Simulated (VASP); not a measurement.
# Which magnetic order does ZnCr2Se4 take?, part 2 of 3

Aim: compare collinear orders of ZnCr2Se4. The start is a cell from a database of measured crystal structures.

VASP 6.6.1, plane waves and PAW; the level of theory is named at each step.

Still holding for the runs below: The magnetic state follows from one typed start and may not be the lowest.

So far: Set-up; Magnetic order, start order ferro.

### 2. Magnetic order, start order ferro (continued)

Level of this step: PBE, DFT+U (Cr d 3.5 eV), spin-polarised, from parallel moments; plane waves and PAW (Zn, Cr_pv, Se) (VASP).

Spin density in the ac plane at fractional y = 0.385, with atoms of Se within 0.2 Å of it.

Ten even steps from '_' (-3.73 × 1e-2 e/Å³) to '@' (2.60 × 1e-2 e/Å³), each cell a mean:
```
==++++++==--==========++++==--____..____::
--++++++--::--++==::--==++++--..__==++..__
::++****==....**%%::..--++**++--__==@@++__
::++**##**--__::%%==__::++####++--..====..
::++##%%%%**::__....__..++%%%%%%**--______
::++##@@@@%%++--..____::++##@@@@%%++--..__
--++**%%@@@@##++==----==++##@@@@%%##++----
==++**##%%%%##**++++********####%%##**++==
++++++++++++++++++**######**++++++++++++++
++++++++==--::::--++##%%##**==::..::--==++
++++++++--..______::++####**--______..--==
++++++++==::..--::__::++**++--__..==::::==
++++++++++==--##@@::__--++++==....%%%%====
++++++++++++++++##--__::++**++--__::**++==
++++******++++++--..__::++####++::__..--==
++++********++++==::..--++%%@@%%**--..::--
++++**********++++==--==++%%@@@@%%**==--==
++++++********++++++++++++##%%@@%%##**++++
++++++++******++++++++++++****####****++++
++++++++++++++++++++++++++++++++++++++++++
++++++++++++++++++++++++++==--::::::::--==
```
Columns run along a (7.4 Å), rows up along c (7.4 Å). Atoms in or near the plane, at fractional coordinates: Se at (0.38, 0.38), Se at (0.38, 0.85), Se at (0.87, 0.87), Se at (0.85, 0.38).

Valence density in the ac plane at fractional y = 0.385, with atoms of Se within 0.2 Å of it. It is the smooth field of the valence electrons, not physical close to the nuclei.

Ten even steps from '_' (-0.10 e/Å³) to '@' (0.82 e/Å³), each cell a mean:
```
::....::==##@@@@%%++::....::--**@@@@@@##==
==::..::==%%@@%%%%%%++::..::--**@@**++%%##
**--::::--##@@==::%%%%==::::::++@@**..++@@
%%==::::--++@@##..++@@**--::::--##@@****@@
##==::::::--**@@%%%%@@##==::::::==##@@@@@@
++==::::::::--**%%@@%%**==::::::::--++****
--::::::::::::--==++++==--::::::::::::----
::::::::::::::::::------::::::::::::::::::
......::--====----::::::::::--====--::....
......::--**####++--::::::--==**##**==::..
......::==##@@@@@@**==::::--++%%@@@@%%++::
::....::==%%@@****@@**--::--++@@%%++%%%%++
==::::::--##@@==__**@@++--::==%%%%..::%%%%
**----::--++%%%%==**@@##--::--**@@##==%%@@
**==========**%%@@@@@@##==::::--**@@@@@@@@
++====++**====++##%%##**==::::::--++##%%##
------++%%**==----====----::::::::----====
::::::--++++==::::::::::::::::::::::::::::
....::::--====--::........::::::::::::....
......::--====--::........::::======--::..
......::--++****==::......::--++##%%**==::
```
Columns run along a (7.4 Å), rows up along c (7.4 Å). Atoms in or near the plane, at fractional coordinates: Se at (0.38, 0.38), Se at (0.38, 0.85), Se at (0.87, 0.87), Se at (0.85, 0.38).

The largest moment at the end is 3.19 μB, and the moments of the cell sum to 12.00 μB.

### 3. Magnetic order, start order antiferro

This step: PBE, DFT+U (Cr d 3.5 eV), spin-polarised, from moments of both signs; plane waves and PAW (Zn, Cr_pv, Se) (VASP 6.6.1).

Input file INCAR:

```
SYSTEM = ZnCr2Se4
PREC = Normal
ENCUT = 350
EDIFF = 1E-06
NELM = 150
ISMEAR = -1
SIGMA = 0.05
LREAL = .FALSE.
ALGO = Normal
GGA = PE
NBANDS = 77
ISPIN = 2
MAGMOM = 0 0 3 3 -3 -3 0 0 0 0 0 0 0 0
LDAU = .TRUE.
LDAUTYPE = 2
LDAUL = -1 2 -1
LDAUU = 0 3.5 0
LDAUJ = 0 0 0
LDAUPRINT = 1
LASPH = .TRUE.
LMAXMIX = 4
LORBIT = 11
LWAVE = .FALSE.
LCHARG = .TRUE.
KPAR = 4
AMIX = 0.2
BMIX = 1E-04
AMIX_MAG = 0.8
BMIX_MAG = 1E-04
```

Input file POSCAR:

```
ZnCr2Se4
1.0
    0.0000000000      5.2200000000      5.2200000000
    5.2200000000      0.0000000000      5.2200000000
    5.2200000000      5.2200000000      0.0000000000
Zn Cr Se
2 4 8
Direct
    0.0000000000      0.0000000000      0.0000000000
    0.2500000000      0.2500000000      0.2500000000
    0.6250000000      0.6250000000      0.6250000000
    0.1250000000      0.6250000000      0.6250000000
    0.6250000000      0.6250000000      0.1250000000
    0.6250000000      0.1250000000      0.6250000000
    0.3849000000      0.3849000000      0.3849000000
    0.4047000000      0.8651000000      0.8651000000
    0.3849000000      0.3849000000      0.8453000000
    0.8651000000      0.4047000000      0.8651000000
    0.8453000000      0.3849000000      0.3849000000
    0.8651000000      0.8651000000      0.8651000000
    0.3849000000      0.8453000000      0.3849000000
    0.8651000000      0.8651000000      0.4047000000
```

Input file KPOINTS:

```
Automatic mesh
0
Gamma
6 6 6
0 0 0
```

The projector-augmented-wave data sets are Zn, Cr_pv and Se (PBE family, release 64).

Command:

```sh
> mpirun -np 4 vasp_std
```

The log of the run:

```text
[... set-up lines as in an earlier step ...]
 entering main loop
       N       E                     dE             d eps       ncg     rms          rms(c)
DAV:   1     0.106425932110E+04    0.10643E+04   -0.47540E+04 10208   0.123E+03
DAV:   2     0.723131495368E+02   -0.99195E+03   -0.94968E+03  9264   0.376E+02
DAV:   3    -0.614502423766E+02   -0.13376E+03   -0.12750E+03 11184   0.135E+02
DAV:   4    -0.688768465936E+02   -0.74266E+01   -0.73543E+01 11024   0.304E+01
DAV:   5    -0.690174027295E+02   -0.14056E+00   -0.14026E+00 11752   0.431E+00    0.255E+01
DAV:   6    -0.672188866389E+02    0.17985E+01   -0.29642E+01 12158   0.318E+01    0.149E+01
DAV:   7    -0.675591215746E+02   -0.34023E+00   -0.39772E+00 12875   0.142E+01    0.113E+01
DAV:   8    -0.676557733820E+02   -0.96652E-01   -0.17529E+00 12417   0.725E+00    0.729E+00
DAV:   9    -0.677722154939E+02   -0.11644E+00   -0.73979E-01 10743   0.620E+00    0.255E+00
DAV:  10    -0.677898751742E+02   -0.17660E-01   -0.25468E-02 10568   0.114E+00    0.114E+00
DAV:  11    -0.677915416802E+02   -0.16665E-02   -0.18745E-02 11712   0.133E+00    0.405E-01
DAV:  12    -0.677919282646E+02   -0.38658E-03   -0.92629E-03 10904   0.441E-01    0.216E-01
DAV:  13    -0.677920586021E+02   -0.13034E-03   -0.15276E-03 12763   0.276E-01    0.136E-01
DAV:  14    -0.677922026417E+02   -0.14404E-03   -0.35392E-04 10936   0.118E-01    0.814E-02
DAV:  15    -0.677922919812E+02   -0.89340E-04   -0.14182E-04 12696   0.571E-02    0.250E-02
DAV:  16    -0.677922998330E+02   -0.78518E-05   -0.28700E-05 10859   0.297E-02    0.874E-03
DAV:  17    -0.677923001244E+02   -0.29132E-06   -0.19527E-06  8294   0.695E-03
   1 F= -.67792300E+02 E0= -.67792280E+02  d E =-.401517E-04  mag=     0.0000
```

Run time: 3.7 min. Hardware: 4 MPI ranks of Intel Xeon Platinum 8375C at 2.90GHz (Ice Lake), shared host; peak memory 2.4 GiB.

From OUTCAR (step 3):

```text
 Found     30 irreducible k-points:

   k-points           NKPTS =     30   k-points in BZ     NKDIM =     30   number of bands    NBANDS=     77

   NELECT =     120.0000    total number of electrons

atom =   3  type =  2  l = 2

 onsite density matrix

spin component  1

  0.9121 -0.0032 -0.0081 -0.0036 -0.0027
 -0.0032  0.9096  0.0062 -0.0032 -0.0107
 -0.0081  0.0062  0.4118  0.0064 -0.0094
 -0.0036 -0.0032  0.0064  0.9121  0.0057
 -0.0027 -0.0107 -0.0094  0.0057  0.4226

spin component  2

  0.0271 -0.0005  0.0022 -0.0002 -0.0004
 -0.0005  0.0309 -0.0007 -0.0005  0.0013
  0.0022 -0.0007  0.2088 -0.0007  0.0049
 -0.0002 -0.0005 -0.0007  0.0271 -0.0021
 -0.0004  0.0013  0.0049 -0.0021  0.2031

 occupancies and eigenvectors

  o =  0.0268  v =  0.0000  0.0000  0.0000  0.0000  0.0000  0.6968  0.1701 -0.0052  0.6968  0.0089      0.0000  0.0000  0.0000  0.0000  0.0000  0.0000  0.0000  0.0000  0.0000  0.0000
  o =  0.0273  v =  0.0000  0.0000  0.0000  0.0000  0.0000  0.7070  0.0000 -0.0112 -0.7070 -0.0064      0.0000  0.0000  0.0000  0.0000  0.0000  0.0000  0.0000  0.0000  0.0000  0.0000
  o =  0.0310  v =  0.0000  0.0000  0.0000  0.0000  0.0000  0.1202 -0.9854 -0.0054  0.1202  0.0093      0.0000  0.0000  0.0000  0.0000  0.0000  0.0000  0.0000  0.0000  0.0000  0.0000
  o =  0.2002  v =  0.0000  0.0000  0.0000  0.0000  0.0000 -0.0085  0.0088 -0.4999 -0.0085  0.8659      0.0000  0.0000  0.0000  0.0000  0.0000  0.0000  0.0000  0.0000  0.0000  0.0000
  o =  0.2117  v =  0.0000  0.0000  0.0000  0.0000  0.0000  0.0091 -0.0000  0.8660 -0.0091  0.5000      0.0000  0.0000  0.0000  0.0000  0.0000  0.0000  0.0000  0.0000  0.0000  0.0000
  o =  0.4061  v =  0.0165  0.0000  0.8658 -0.0165  0.4999  0.0000  0.0000  0.0000  0.0000  0.0000      0.0000  0.0000  0.0000  0.0000  0.0000  0.0000  0.0000  0.0000  0.0000  0.0000
  o =  0.4278  v = -0.0035  0.0255 -0.4998 -0.0035  0.8657  0.0000  0.0000  0.0000  0.0000  0.0000      0.0000  0.0000  0.0000  0.0000  0.0000  0.0000  0.0000  0.0000  0.0000  0.0000
  o =  0.9046  v = -0.5348 -0.6540 -0.0065 -0.5348  0.0112  0.0000  0.0000  0.0000  0.0000  0.0000      0.0000  0.0000  0.0000  0.0000  0.0000  0.0000  0.0000  0.0000  0.0000  0.0000
  o =  0.9139  v = -0.4625  0.7560  0.0113 -0.4625 -0.0195  0.0000  0.0000  0.0000  0.0000  0.0000      0.0000  0.0000  0.0000  0.0000  0.0000  0.0000  0.0000  0.0000  0.0000  0.0000
  o =  0.9160  v =  0.7069  0.0000 -0.0202 -0.7069 -0.0116  0.0000  0.0000  0.0000  0.0000  0.0000      0.0000  0.0000  0.0000  0.0000  0.0000  0.0000  0.0000  0.0000  0.0000  0.0000

atom =   4  type =  2  l = 2

 onsite density matrix

spin component  1

  0.9121  0.0032  0.0081 -0.0036  0.0027
  0.0032  0.9096  0.0062  0.0032 -0.0107
  0.0081  0.0062  0.4118 -0.0064 -0.0094
 -0.0036  0.0032 -0.0064  0.9121 -0.0057
  0.0027 -0.0107 -0.0094 -0.0057  0.4226

spin component  2

  0.0271  0.0005 -0.0022 -0.0002  0.0004
  0.0005  0.0309 -0.0007  0.0005  0.0013
 -0.0022 -0.0007  0.2088  0.0007  0.0049
 -0.0002  0.0005  0.0007  0.0271  0.0021
  0.0004  0.0013  0.0049  0.0021  0.2031

 occupancies and eigenvectors

  o =  0.0268  v =  0.0000  0.0000  0.0000  0.0000  0.0000 -0.6968  0.1701 -0.0052 -0.6968  0.0089      0.0000  0.0000  0.0000  0.0000  0.0000  0.0000  0.0000  0.0000  0.0000  0.0000
  o =  0.0273  v =  0.0000  0.0000  0.0000  0.0000  0.0000 -0.7070  0.0000 -0.0112  0.7070 -0.0064      0.0000  0.0000  0.0000  0.0000  0.0000  0.0000  0.0000  0.0000  0.0000  0.0000
  o =  0.0310  v =  0.0000  0.0000  0.0000  0.0000  0.0000 -0.1202 -0.9854 -0.0054 -0.1202  0.0093      0.0000  0.0000  0.0000  0.0000  0.0000  0.0000  0.0000  0.0000  0.0000  0.0000
  o =  0.2002  v =  0.0000  0.0000  0.0000  0.0000  0.0000  0.0085  0.0088 -0.4999  0.0085  0.8659      0.0000  0.0000  0.0000  0.0000  0.0000  0.0000  0.0000  0.0000  0.0000  0.0000
  o =  0.2117  v =  0.0000  0.0000  0.0000  0.0000  0.0000 -0.0091 -0.0000  0.8660  0.0091  0.5000      0.0000  0.0000  0.0000  0.0000  0.0000  0.0000  0.0000  0.0000  0.0000  0.0000
  o =  0.4061  v =  0.0165  0.0000 -0.8658 -0.0165 -0.4999  0.0000  0.0000  0.0000  0.0000  0.0000      0.0000  0.0000  0.0000  0.0000  0.0000  0.0000  0.0000  0.0000  0.0000  0.0000
  o =  0.4278  v = -0.0035 -0.0255  0.4998 -0.0035 -0.8657  0.0000  0.0000  0.0000  0.0000  0.0000      0.0000  0.0000  0.0000  0.0000  0.0000  0.0000  0.0000  0.0000  0.0000  0.0000
  o =  0.9046  v = -0.5348  0.6540  0.0065 -0.5348 -0.0112  0.0000  0.0000  0.0000  0.0000  0.0000      0.0000  0.0000  0.0000  0.0000  0.0000  0.0000  0.0000  0.0000  0.0000  0.0000
  o =  0.9139  v =  0.4625  0.7560  0.0113  0.4625 -0.0195  0.0000  0.0000  0.0000  0.0000  0.0000      0.0000  0.0000  0.0000  0.0000  0.0000  0.0000  0.0000  0.0000  0.0000  0.0000
  o =  0.9160  v =  0.7069 -0.0000  0.0202 -0.7069  0.0116  0.0000  0.0000  0.0000  0.0000  0.0000      0.0000  0.0000  0.0000  0.0000  0.0000  0.0000  0.0000  0.0000  0.0000  0.0000

atom =   5  type =  2  l = 2

 onsite density matrix

spin component  1

  0.0271  0.0005  0.0022  0.0002 -0.0004
  0.0005  0.0309  0.0007 -0.0005 -0.0013
  0.0022  0.0007  0.2088  0.0007  0.0049
  0.0002 -0.0005  0.0007  0.0271  0.0021
 -0.0004 -0.0013  0.0049  0.0021  0.2031

spin component  2

  0.9121  0.0032 -0.0081  0.0036 -0.0027
  0.0032  0.9096 -0.0062 -0.0032  0.0107
 -0.0081 -0.0062  0.4118 -0.0064 -0.0094
[...]
o =  0.4061  v =  0.0000  0.0000  0.0000  0.0000  0.0000  0.0165 -0.0000 -0.8658  0.0165 -0.4999      0.0000  0.0000  0.0000  0.0000  0.0000  0.0000  0.0000  0.0000  0.0000  0.0000
  o =  0.4278  v =  0.0000  0.0000  0.0000  0.0000  0.0000 -0.0035  0.0255  0.4998  0.0035 -0.8657      0.0000  0.0000  0.0000  0.0000  0.0000  0.0000  0.0000  0.0000  0.0000  0.0000
  o =  0.9046  v =  0.0000  0.0000  0.0000  0.0000  0.0000 -0.5348 -0.6540  0.0065  0.5348 -0.0112      0.0000  0.0000  0.0000  0.0000  0.0000  0.0000  0.0000  0.0000  0.0000  0.0000
  o =  0.9139  v =  0.0000  0.0000  0.0000  0.0000  0.0000  0.4625 -0.7560  0.0113 -0.4625 -0.0195      0.0000  0.0000  0.0000  0.0000  0.0000  0.0000  0.0000  0.0000  0.0000  0.0000
  o =  0.9160  v =  0.0000  0.0000  0.0000  0.0000  0.0000  0.7069  0.0000  0.0202  0.7069  0.0116      0.0000  0.0000  0.0000  0.0000  0.0000  0.0000  0.0000  0.0000  0.0000  0.0000

 E-fermi :   4.6377

 spin component 1
 k-point     1 :       0.0000    0.0000    0.0000
  band No.  band energies     occupation
    ...
     56       2.7312      1.00000
     57       2.8591      1.00000
     58       4.2657      0.99941
     59       4.2659      0.99941
     60       4.2685      0.99938
     61       5.6304      0.00000
     62       5.9975      0.00000
     63       6.1453      0.00000
     64       6.1501      0.00000
     65       6.4214      0.00000
    ...

 k-point     2 :       0.1667    0.0000    0.0000
  band No.  band energies     occupation
    ...
     56       2.7272      1.00000
     57       2.7978      1.00000
     58       3.6583      1.00000
     59       4.2060      0.99982
     60       4.2171      0.99978
     61       5.8331      0.00000
     62       5.9010      0.00000
     63       6.1036      0.00000
     64       6.1254      0.00000
     65       6.2698      0.00000
    ...

 k-point     3 :       0.3333    0.0000    0.0000
  band No.  band energies     occupation
    ...
     56       2.8650      1.00000
     57       2.9387      1.00000
     58       2.9391      1.00000
     59       3.9870      1.00000
     60       4.0167      1.00000
     61       5.7321      0.00000
     62       5.7609      0.00000
     63       6.0173      0.00000
     64       6.0204      0.00000
     65       6.4629      0.00000
    ...

 k-point     4 :       0.5000    0.0000    0.0000
  band No.  band energies     occupation
    ...
     56       2.9858      1.00000
     57       3.0312      1.00000
     58       3.1984      1.00000
     59       3.7979      1.00000
     60       3.7981      1.00000
     61       5.6687      0.00000
     62       5.7216      0.00000
     63       5.9208      0.00000
     64       5.9749      0.00000
     65       6.5791      0.00000
    ...

  Total       11.2219082     10.8386827     10.8386827      0.0000000      0.0000000      0.0000000
  in kB       63.2027229     61.0443651     61.0443651      0.0000000      0.0000000      0.0000000
  external PRESSURE =      61.7638177 kB  Pullay stress =       0.0000000 kB

 POSITION                                       TOTAL-FORCE (eV/Angst)
 -----------------------------------------------------------------------------------
      0.00000      0.00000      0.00000        -0.000000     -0.000000     -0.000000
      2.61000      2.61000      2.61000        -0.000000     -0.000000     -0.000000
      6.52500      6.52500      6.52500        -0.000000     -0.000000     -0.000000
      6.52500      3.91500      3.91500        -0.000000     -0.000000     -0.000000
      3.91500      3.91500      6.52500        -0.000000     -0.000000     -0.000000
      3.91500      6.52500      3.91500        -0.000000     -0.000000     -0.000000
      4.01836      4.01836      4.01836        -0.313660     -0.288534     -0.288534
      9.03164      6.62836      6.62836         0.313660     -0.288534     -0.288534
      6.42164      6.42164      4.01836         0.313660      0.288534     -0.288534
      6.62836      9.03164      6.62836        -0.313660      0.288534     -0.288534
      4.01836      6.42164      6.42164        -0.313660      0.288534      0.288534
      9.03164      9.03164      9.03164         0.313660      0.288534      0.288534
      6.42164      4.01836      6.42164         0.313660     -0.288534      0.288534
      6.62836      6.62836      9.03164        -0.313660     -0.288534      0.288534
 -----------------------------------------------------------------------------------
    total drift:                                0.000000      0.000000      0.000000

  FREE ENERGIE OF THE ION-ELECTRON SYSTEM (eV)
  ---------------------------------------------------
  free  energy   TOTEN  =       -67.7923001244 eV

  energy  without entropy=      -67.7922599727  energy(sigma->0) =      -67.79228005

 total charge
# of ion       s       p       d       tot
------------------------------------------
    1        0.538   0.451   9.777  10.766
    2        0.538   0.451   9.777  10.766
    3        0.286   6.276   4.041  10.602
    4        0.286   6.276   4.041  10.602
    5        0.286   6.276   4.041  10.602
    6        0.286   6.276   4.041  10.602
    7        1.442   2.453   0.036   3.930
    8        1.442   2.453   0.036   3.930
    9        1.442   2.453   0.036   3.930
   10        1.442   2.453   0.036   3.930
   11        1.442   2.453   0.036   3.930
   12        1.442   2.453   0.036   3.930
   13        1.442   2.453   0.036   3.930
   14        1.442   2.453   0.036   3.930
--------------------------------------------------
tot         13.752  45.632  36.002  95.386

 magnetization (x)
# of ion       s       p       d       tot
------------------------------------------
    1        0.000   0.000   0.000   0.000
    2        0.000   0.000   0.000   0.000
    3        0.029   0.032   3.063   3.123
    4        0.029   0.032   3.063   3.123
    5       -0.029  -0.032  -3.063  -3.123
    6       -0.029  -0.032  -3.063  -3.123
    7        0.003   0.040  -0.003   0.041
    8        0.003   0.040  -0.003   0.041
    9       -0.003  -0.040   0.003  -0.041
   10       -0.003  -0.040   0.003  -0.041
   11        0.003   0.040  -0.003   0.041
   12        0.003   0.040  -0.003   0.041
   13       -0.003  -0.040   0.003  -0.041
   14       -0.003  -0.040   0.003  -0.041
--------------------------------------------------
tot          0.000   0.000   0.000   0.000

[... 7 parts as in an earlier step ...]

[... 9 further parts left out ...]
```

Numbers from this step:

```yaml
free_energy_toten: -67.7923 eV
fermi_energy: 4.638 eV
gap_on_the_k_mesh: 0.7106 eV
least_direct_gap_on_the_k_mesh: 1.350 eV
```

Spin moment in the PAW sphere by atom:

| atom | spin moment in the PAW sphere (μB) |
| --- | --- |
| Zn1 | 0.00 |
| Zn2 | 0.00 |
| Cr3 | 3.12 |
| Cr4 | 3.12 |
| Cr5 | -3.12 |
| Cr6 | -3.12 |
| Se7 | 0.04 |
| Se8 | 0.04 |
| Se9 | -0.04 |
| Se10 | -0.04 |
| Se11 | 0.04 |
| Se12 | 0.04 |
| Se13 | -0.04 |
| Se14 | -0.04 |

Force by atom:

| atom | x (eV/Å) | y (eV/Å) | z (eV/Å) | size |
| --- | --- | --- | --- | --- |
| Zn1 | 0.000 | 0.000 | 0.000 | 0.000 |
| Zn2 | 0.000 | 0.000 | 0.000 | 0.000 |
| Cr3 | 0.000 | 0.000 | 0.000 | 0.000 |
| Cr4 | 0.000 | 0.000 | 0.000 | 0.000 |
| Cr5 | 0.000 | 0.000 | 0.000 | 0.000 |
| Cr6 | 0.000 | 0.000 | 0.000 | 0.000 |
| Se7 | -0.314 | -0.289 | -0.289 | 0.515 |
| Se8 | 0.314 | -0.289 | -0.289 | 0.515 |
| Se9 | 0.314 | 0.289 | -0.289 | 0.515 |
| Se10 | -0.314 | 0.289 | -0.289 | 0.515 |
| Se11 | -0.314 | 0.289 | 0.289 | 0.515 |
| Se12 | 0.314 | 0.289 | 0.289 | 0.515 |
| Se13 | 0.314 | -0.289 | 0.289 | 0.515 |
| Se14 | -0.314 | -0.289 | 0.289 | 0.515 |

Spin density in the ac plane at fractional y = 0.385, with atoms of Se within 0.2 Å of it.

Ten even steps from '0' (-3.74 × 1e-2 e/Å³) to '9' (3.67 × 1e-2 e/Å³), each cell a mean:
```
444434664334443368743
244421354123443125631
134430045102454202530
135542026302455411441
346775335643467643454
456787555655578865455
556788655555567876555
555667654444456766555
555555554433345555555
555443334432344433445
555543224553345532244
555554324775456852345
555555544897557994356
655555654698645797556
555555555577543577655
555555555555432245555
455555554444431124444
445555554444432223444
445555555444444444444
444555655444444565544
444445665444444688654
```
Columns run along a (7.4 Å), rows up along c (7.4 Å). Atoms in or near the plane, at fractional coordinates: Se at (0.38, 0.38), Se at (0.38, 0.85), Se at (0.87, 0.87), Se at (0.85, 0.38).

[end of part 2 of 3]

[Lines on the potential files, build, host, timing and source positions are cut from VASP's logs without a mark.]

[Logs are printed without paths, hosts, clocks, repeated set-up lines and the standing remarks that a program may print on its own settings, such as how far it seeks lower states.]

[Hosts, paths, dates, database ids (printed as entryN), source tags and the programs' standing remarks are cut or masked in the printed files.]

[Runs that stopped without an error message from VASP are left out.]

[In band tables of VASP the shares of atoms and orbitals are scaled to a sum of 1 inside the atoms' spheres.]
